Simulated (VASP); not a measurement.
# Sr4Mg4F15 (a cell with a defect) in VASP: electric field gradients with PBEsol

Aim: the electric field gradients of Sr4Mg4F15 (a cell with a defect) with PBEsol.

Everything below comes from runs of VASP 6.6.1. Logs are shortened: lines on timing, memory, paths and dates and some standing lists are left out, and cuts for length are marked.

### Step 1. The cell of the first run

The cell holds a defect, 23 atoms: a = 7.859 Å, b = 5.605 Å, c = 7.503 Å, α = 90.00°, β = 105.18°, γ = 90.00°.

### Step 2. Electric field gradients, PBEsol, collinear spin

INCAR

```
SYSTEM = Sr4Mg4F15
PREC = Accurate
ENCUT = 520
EDIFF = 1E-8
ISMEAR = -1
SIGMA = 0.01
LREAL = Auto
LASPH = .TRUE.
NELM = 150
ALGO = Normal
ISIF = 2
LWAVE = .FALSE.
LCHARG = .FALSE.
ISPIN = 2
MAGMOM = 0.01 0.02 0 0.02 0 0.03 0 0 0 0.01 0 0.01 0.02 0 0.01 0 0 0 0.01 0.01 0.01 0 0.01
LORBIT = 11
NUPDOWN = 1.0
GGA = PS
LEFG = .TRUE.
NBANDS = 98
KPAR = 2
NCORE = 2
```

KPOINTS

```
Automatic mesh
0
Gamma
  2 2 2
  0.5 0.5 0.5
```

POSCAR

```
Sr4Mg4F15
1.0
    7.8590821163      0.0000000000      0.0000000000
    0.0000000000      0.0000000000     -5.6054436945
   -1.9647705291      7.2409890460      0.0000000000
Sr Mg F
4 4 15
Direct
    0.3249614359      0.9523995889      0.3047194700
    0.1664322048      0.4680792233      0.6814251666
    0.8315519666      0.9670821321      0.3236744556
    0.6725929629      0.4748801905      0.6691341638
    0.0398903128      0.4048093983      0.1640115644
    0.4596303464      0.8987679568      0.8396037579
    0.5404391203      0.3998314936      0.1623668235
    0.9576563917      0.9085115227      0.8375461771
    0.0761296898      0.6923514836      0.3128118305
    0.4872304572      0.5507838181      0.9170536755
    0.0125892352      0.0645309052      0.0775366083
    0.1131514544      0.2195604205      0.4099472819
    0.3930502839      0.7241138305      0.5941323800
    0.2869449051      0.3768462871      0.1493100451
    0.2125954902      0.8688256874      0.8544829432
    0.5805114131      0.6842435337      0.3189314583
    0.9220162455      0.1933563431      0.6813817482
    0.9709251573      0.5634802329      0.9227851609
    0.5254293533      0.0552989595      0.0802974317
    0.5910373231      0.2124708934      0.4091389556
    0.9028956847      0.7228363348      0.5945255607
    0.7933762169      0.3753877421      0.1775930359
    0.7059076324      0.8831532410      0.8286984222
```

Potentials or basis: VASP PAW PBE potentials, release 64 (Sr_sv, Mg, F).

On the command line:

```bash
cat potpaw_PBE.64/Sr_sv/POTCAR potpaw_PBE.64/Mg/POTCAR potpaw_PBE.64/F/POTCAR > POTCAR
mpirun -np 4 vasp_std > vasp.out
```

OUTCAR:

```text
SYSTEM = Sr4Mg4F15
   PREC = Accurate
   ENCUT = 520
   EDIFF = 1E-8
   ISMEAR = -1
   LREAL = Auto
   LASPH = .TRUE.
   NELM = 150
   ISIF = 2
   ISPIN = 2
   LORBIT = 11
   NUPDOWN = 1.0
   GGA = PS

 ion  position               nearest neighbor table
   1  0.325  0.952  0.305-   9 2.45  13 2.46  16 2.49  20 2.50  12 2.52  14 2.63  19 2.65  11 2.67
                            15 3.29   7 3.35   5 3.37  14 3.42   5 3.78   7 3.81   6 3.88   6 3.91
   2  0.166  0.468  0.681-  12 2.41  21 2.46  17 2.46  13 2.50  15 2.57  10 2.71  18 2.72   9 2.95
                             6 3.33   8 3.34  14 3.43   5 3.76   4 3.86   8 3.86   6 3.93   4 4.00
   3  0.832  0.967  0.324-  21 2.39   9 2.48  22 2.52  16 2.52  20 2.55  12 2.56  19 2.66  11 2.67
                            17 2.88   7 3.34   5 3.34  22 3.48   8 3.74   5 3.88   1 3.92   7 3.92
   4  0.673  0.475  0.669-  20 2.39  21 2.46  17 2.50  13 2.54  23 2.56  18 2.65  10 2.68  16 2.79
                             8 3.32   6 3.35  23 3.51   7 3.69   2 3.86   8 3.90   6 4.00   2 4.00
   5  0.040  0.405  0.164-   9 1.94  18 1.96  22 1.97  14 1.98  11 2.01  12 2.06   3 3.34   1 3.37
                             8 3.65   2 3.76   1 3.78   3 3.88   2 4.01   4 4.08
   6  0.460  0.899  0.840-  19 1.95  23 1.96  15 1.98  13 2.03  10 2.03   2 3.33   4 3.35   7 3.64
                             7 3.65   1 3.88   1 3.91   2 3.93   4 4.00   3 4.04
   7  0.540  0.400  0.162-  16 1.96  22 1.97  10 1.97  14 1.97  19 2.02  20 2.07   3 3.34   1 3.35
                             6 3.64   6 3.65   4 3.69   1 3.81   3 3.92   2 4.03   4 4.12
   8  0.958  0.909  0.838-  11 1.95  17 1.96  23 1.97  15 1.99  18 2.03  21 2.05   4 3.32   2 3.34
                             5 3.65   3 3.74   2 3.86   4 3.90   1 3.92   3 4.04
   9  0.076  0.692  0.313-   5 1.94   1 2.45   3 2.48   2 2.95
  10  0.487  0.551  0.917-   7 1.97   6 2.03   4 2.68   2 2.71
  11  0.013  0.065  0.078-   8 1.95   5 2.01   3 2.67   1 2.67
  12  0.113  0.220  0.410-   5 2.06   2 2.41   1 2.52   3 2.56
  13  0.393  0.724  0.594-   6 2.03   1 2.46   2 2.50   4 2.54
  14  0.287  0.377  0.149-   7 1.97   5 1.98   1 2.63   1 3.42   2 3.43
  15  0.213  0.869  0.854-   6 1.98   8 1.99   2 2.57   1 3.29
  16  0.581  0.684  0.319-   7 1.96   1 2.49   3 2.52   4 2.79
  17  0.922  0.193  0.681-   8 1.96   2 2.46   4 2.50   3 2.88
  18  0.971  0.563  0.923-   5 1.96   8 2.03   4 2.65   2 2.72
  19  0.525  0.055  0.080-   6 1.95   7 2.02   1 2.65   3 2.66
  20  0.591  0.212  0.409-   7 2.07   4 2.39   1 2.50   3 2.55
  21  0.903  0.723  0.595-   8 2.05   3 2.39   2 2.46   4 2.46
  22  0.793  0.375  0.178-   7 1.97   5 1.97   3 2.52   3 3.48
  23  0.706  0.883  0.829-   6 1.96   8 1.97   4 2.56   4 3.51

  LATTYP: Found a simple monoclinic cell.
 ALAT       =     7.5028158445
 B/A-ratio  =     0.7471119924
 C/A-ratio  =     1.0474843418
 COS(beta)  =    -0.2618710854

  Lattice vectors:

 A1 = (  -1.9647705291,   7.2409890460,   0.0000000000)
 A2 = (   0.0000000000,   0.0000000000,   5.6054436945)
 A3 = (   7.8590821163,   0.0000000000,   0.0000000000)

Analysis of symmetry for initial positions (statically):
[... 991 lines left out ...]
      5.88628      1.28595     -2.10421         0.020833      0.089012     -0.054451
      3.91958      6.00060     -4.95047         0.116255     -0.036132      0.048126
 -----------------------------------------------------------------------------------
    total drift:                               -0.014755     -0.005557      0.003175

  FREE ENERGIE OF THE ION-ELECTRON SYSTEM (eV)
  ---------------------------------------------------
  free  energy   TOTEN  =      -126.4603069479 eV

  energy  without entropy=     -126.4603069479  energy(sigma->0) =     -126.46030695

 Electric field gradients (V/A^2)
---------------------------------------------------------------------
 ion       V_xx      V_yy      V_zz      V_xy      V_xz      V_yz
---------------------------------------------------------------------
   1     -55.007    50.223     4.784     1.487     6.203   -43.413
   2     -29.127    40.960   -11.833    -2.229    17.631    48.040
   3     -31.514    41.303    -9.789    -1.001    -6.385   -59.691
   4     -20.252    29.878    -9.625    -1.939   -13.108    52.285
   5      -0.253     2.111    -1.858     0.663    -0.235     1.565
   6      -5.385     0.970     4.415     0.641     0.076     7.460
[... 15 lines left out ...]
  22      40.158   -26.577   -13.580     0.168    -0.696    10.652
  23      40.042   -25.643   -14.398    -0.429    -0.388    -7.932
---------------------------------------------------------------------

 Electric field gradients after diagonalization (V/A^2)
 (convention: |V_zz| > |V_xx| > |V_yy|)
----------------------------------------------------------------------
 ion       V_xx      V_yy      V_zz     asymmetry (V_yy - V_xx)/ V_zz
----------------------------------------------------------------------
   1     -56.102   -20.428    76.530       0.466
   2     -52.060   -17.833    69.893       0.490
   3     -50.955   -29.794    80.749       0.262
   4     -49.096   -17.869    66.965       0.466
   5      -2.489    -0.266     2.755       0.807
   6      -5.685    -4.677    10.362       0.097
[... 15 lines left out ...]
  22     -32.560    -7.607    40.167       0.621
  23     -29.748   -10.299    40.047       0.486
----------------------------------------------------------------------

           NMR quadrupolar parameters

 Cq : quadrupolar parameter    Cq=e*Q*V_zz/h
 eta: asymmetry parameters     (V_yy - V_xx)/ V_zz
 Q  : nuclear electric quadrupole moment in mb (millibarn)
----------------------------------------------------------------------
 ion       Cq(MHz)       eta       Q (mb)
----------------------------------------------------------------------
   1       0.185       0.466       1.000
   2       0.169       0.490       1.000
   3       0.195       0.262       1.000
   4       0.162       0.466       1.000
   5       0.007       0.807       1.000
   6       0.025       0.097       1.000
[... 15 lines left out ...]
  22       0.097       0.621       1.000
  23       0.097       0.486       1.000
----------------------------------------------------------------------

 total charge

# of ion       s       p       d       tot
------------------------------------------
    1        1.997   5.765   0.178   7.940
    2        2.001   5.762   0.177   7.940
    3        1.995   5.768   0.174   7.937
    4        2.000   5.763   0.177   7.940
    5        0.132   0.167   0.082   0.382
    6        0.143   0.155   0.070   0.368
[... 15 lines left out ...]
   22        1.729   4.399   0.000   6.129
   23        1.731   4.394   0.000   6.125
--------------------------------------------------
tot         34.496  89.545   1.021 125.062

 magnetization (x)

# of ion       s       p       d       tot
------------------------------------------
    1        0.003   0.001   0.010   0.015
    2        0.010   0.008   0.020   0.038
    3        0.001   0.000   0.001   0.002
    4        0.008   0.007   0.017   0.032
    5        0.001   0.000   0.000   0.001
    6        0.028   0.016   0.004   0.047
[... 15 lines left out ...]
   22        0.000   0.001   0.000   0.001
   23        0.003   0.007   0.000   0.010
--------------------------------------------------
tot          0.076   0.092   0.052   0.220
```

It took 3.2 min on 4 MPI ranks of Intel Xeon Platinum 8375C at 2.90GHz (Ice Lake), shared host; peak memory 0.36 GiB.

Results:

* Free energy: -126.4603 eV
* Pressure: 0.3 GPa
* Largest force: 0.324 eV/Å
* Net moment: 1.00 μB per cell
* Site moments: Sr +0.01, +0.04, +0.00, +0.03; Mg +0.00, +0.05 (each value once); F +0.00, +0.01 (each value once) μB
* Largest electric field gradient by atom: Sr +76.5, +69.9, +80.7, +67.0; Mg +2.8, +10.4, +2.9, -1.2; F +22.1, +22.4, +28.3, +9.0, +12.1, +39.0, +38.4, +21.2, +24.8, +28.9, +27.7, +9.1, +10.3, +40.2, +40.0 V/Å²
* Valence electrons inside the program's atomic spheres: Sr 7.94; Mg 0.38, 0.37 (each value once); F 6.12, 6.13, 6.11 (each value once)

Forces in eV/Å, atoms in the order of the input:
```
Sr   0.020 -0.006 -0.032
Sr   0.219  0.122  0.109
Sr  -0.028 -0.100 -0.016
Sr  -0.244  0.144  0.098
Mg   0.003  0.015  0.039
Mg   0.003 -0.191 -0.262
Mg  -0.005 -0.077  0.066
Mg  -0.006 -0.009  0.015
F   -0.003  0.093  0.025
F    0.001  0.216 -0.130
F    0.009 -0.109 -0.024
F   -0.091 -0.249  0.016
F    0.006 -0.029  0.071
F   -0.022  0.094 -0.048
F   -0.120 -0.007  0.048
F    0.000  0.100  0.015
F    0.004 -0.116  0.024
F    0.005  0.136 -0.012
F    0.009  0.036  0.022
F    0.087 -0.239  0.006
F    0.017  0.123 -0.025
F    0.021  0.089 -0.054
F    0.116 -0.036  0.048
```

Electric field gradients, principal values (V/Å²):
```csv
atom,least,middle,greatest (by size)
1 Sr,-20.428,-56.102,76.530
2 Sr,-17.833,-52.060,69.893
3 Sr,-29.794,-50.955,80.749
4 Sr,-17.869,-49.096,66.965
5 Mg,-0.266,-2.489,2.755
6 Mg,-4.677,-5.685,10.362
7 Mg,-0.082,-2.814,2.896
8 Mg,0.040,1.181,-1.221
9 F,-3.768,-18.287,22.054
10 F,-4.750,-17.700,22.450
11 F,-11.080,-17.185,28.265
12 F,-4.198,-4.812,9.010
13 F,-4.209,-7.866,12.075
14 F,-9.428,-29.528,38.956
15 F,-12.235,-26.132,38.367
16 F,-6.484,-14.760,21.244
17 F,-7.588,-17.186,24.774
18 F,-10.587,-18.323,28.910
19 F,-11.925,-15.767,27.691
20 F,-2.096,-7.000,9.096
21 F,-4.205,-6.070,10.275
22 F,-7.607,-32.560,40.167
23 F,-10.299,-29.748,40.047
```

Caveat: the k points lie up to 0.56 Å⁻¹ apart; without QUAD_EFG the Cq values of the log hold for a quadrupole moment of 1 mb, not for the nuclei; the PAW data sets were made with another functional, which shifts forces and pressure a little; the total moment is fixed, so each spin has its own Fermi level and the state may be an excited one.
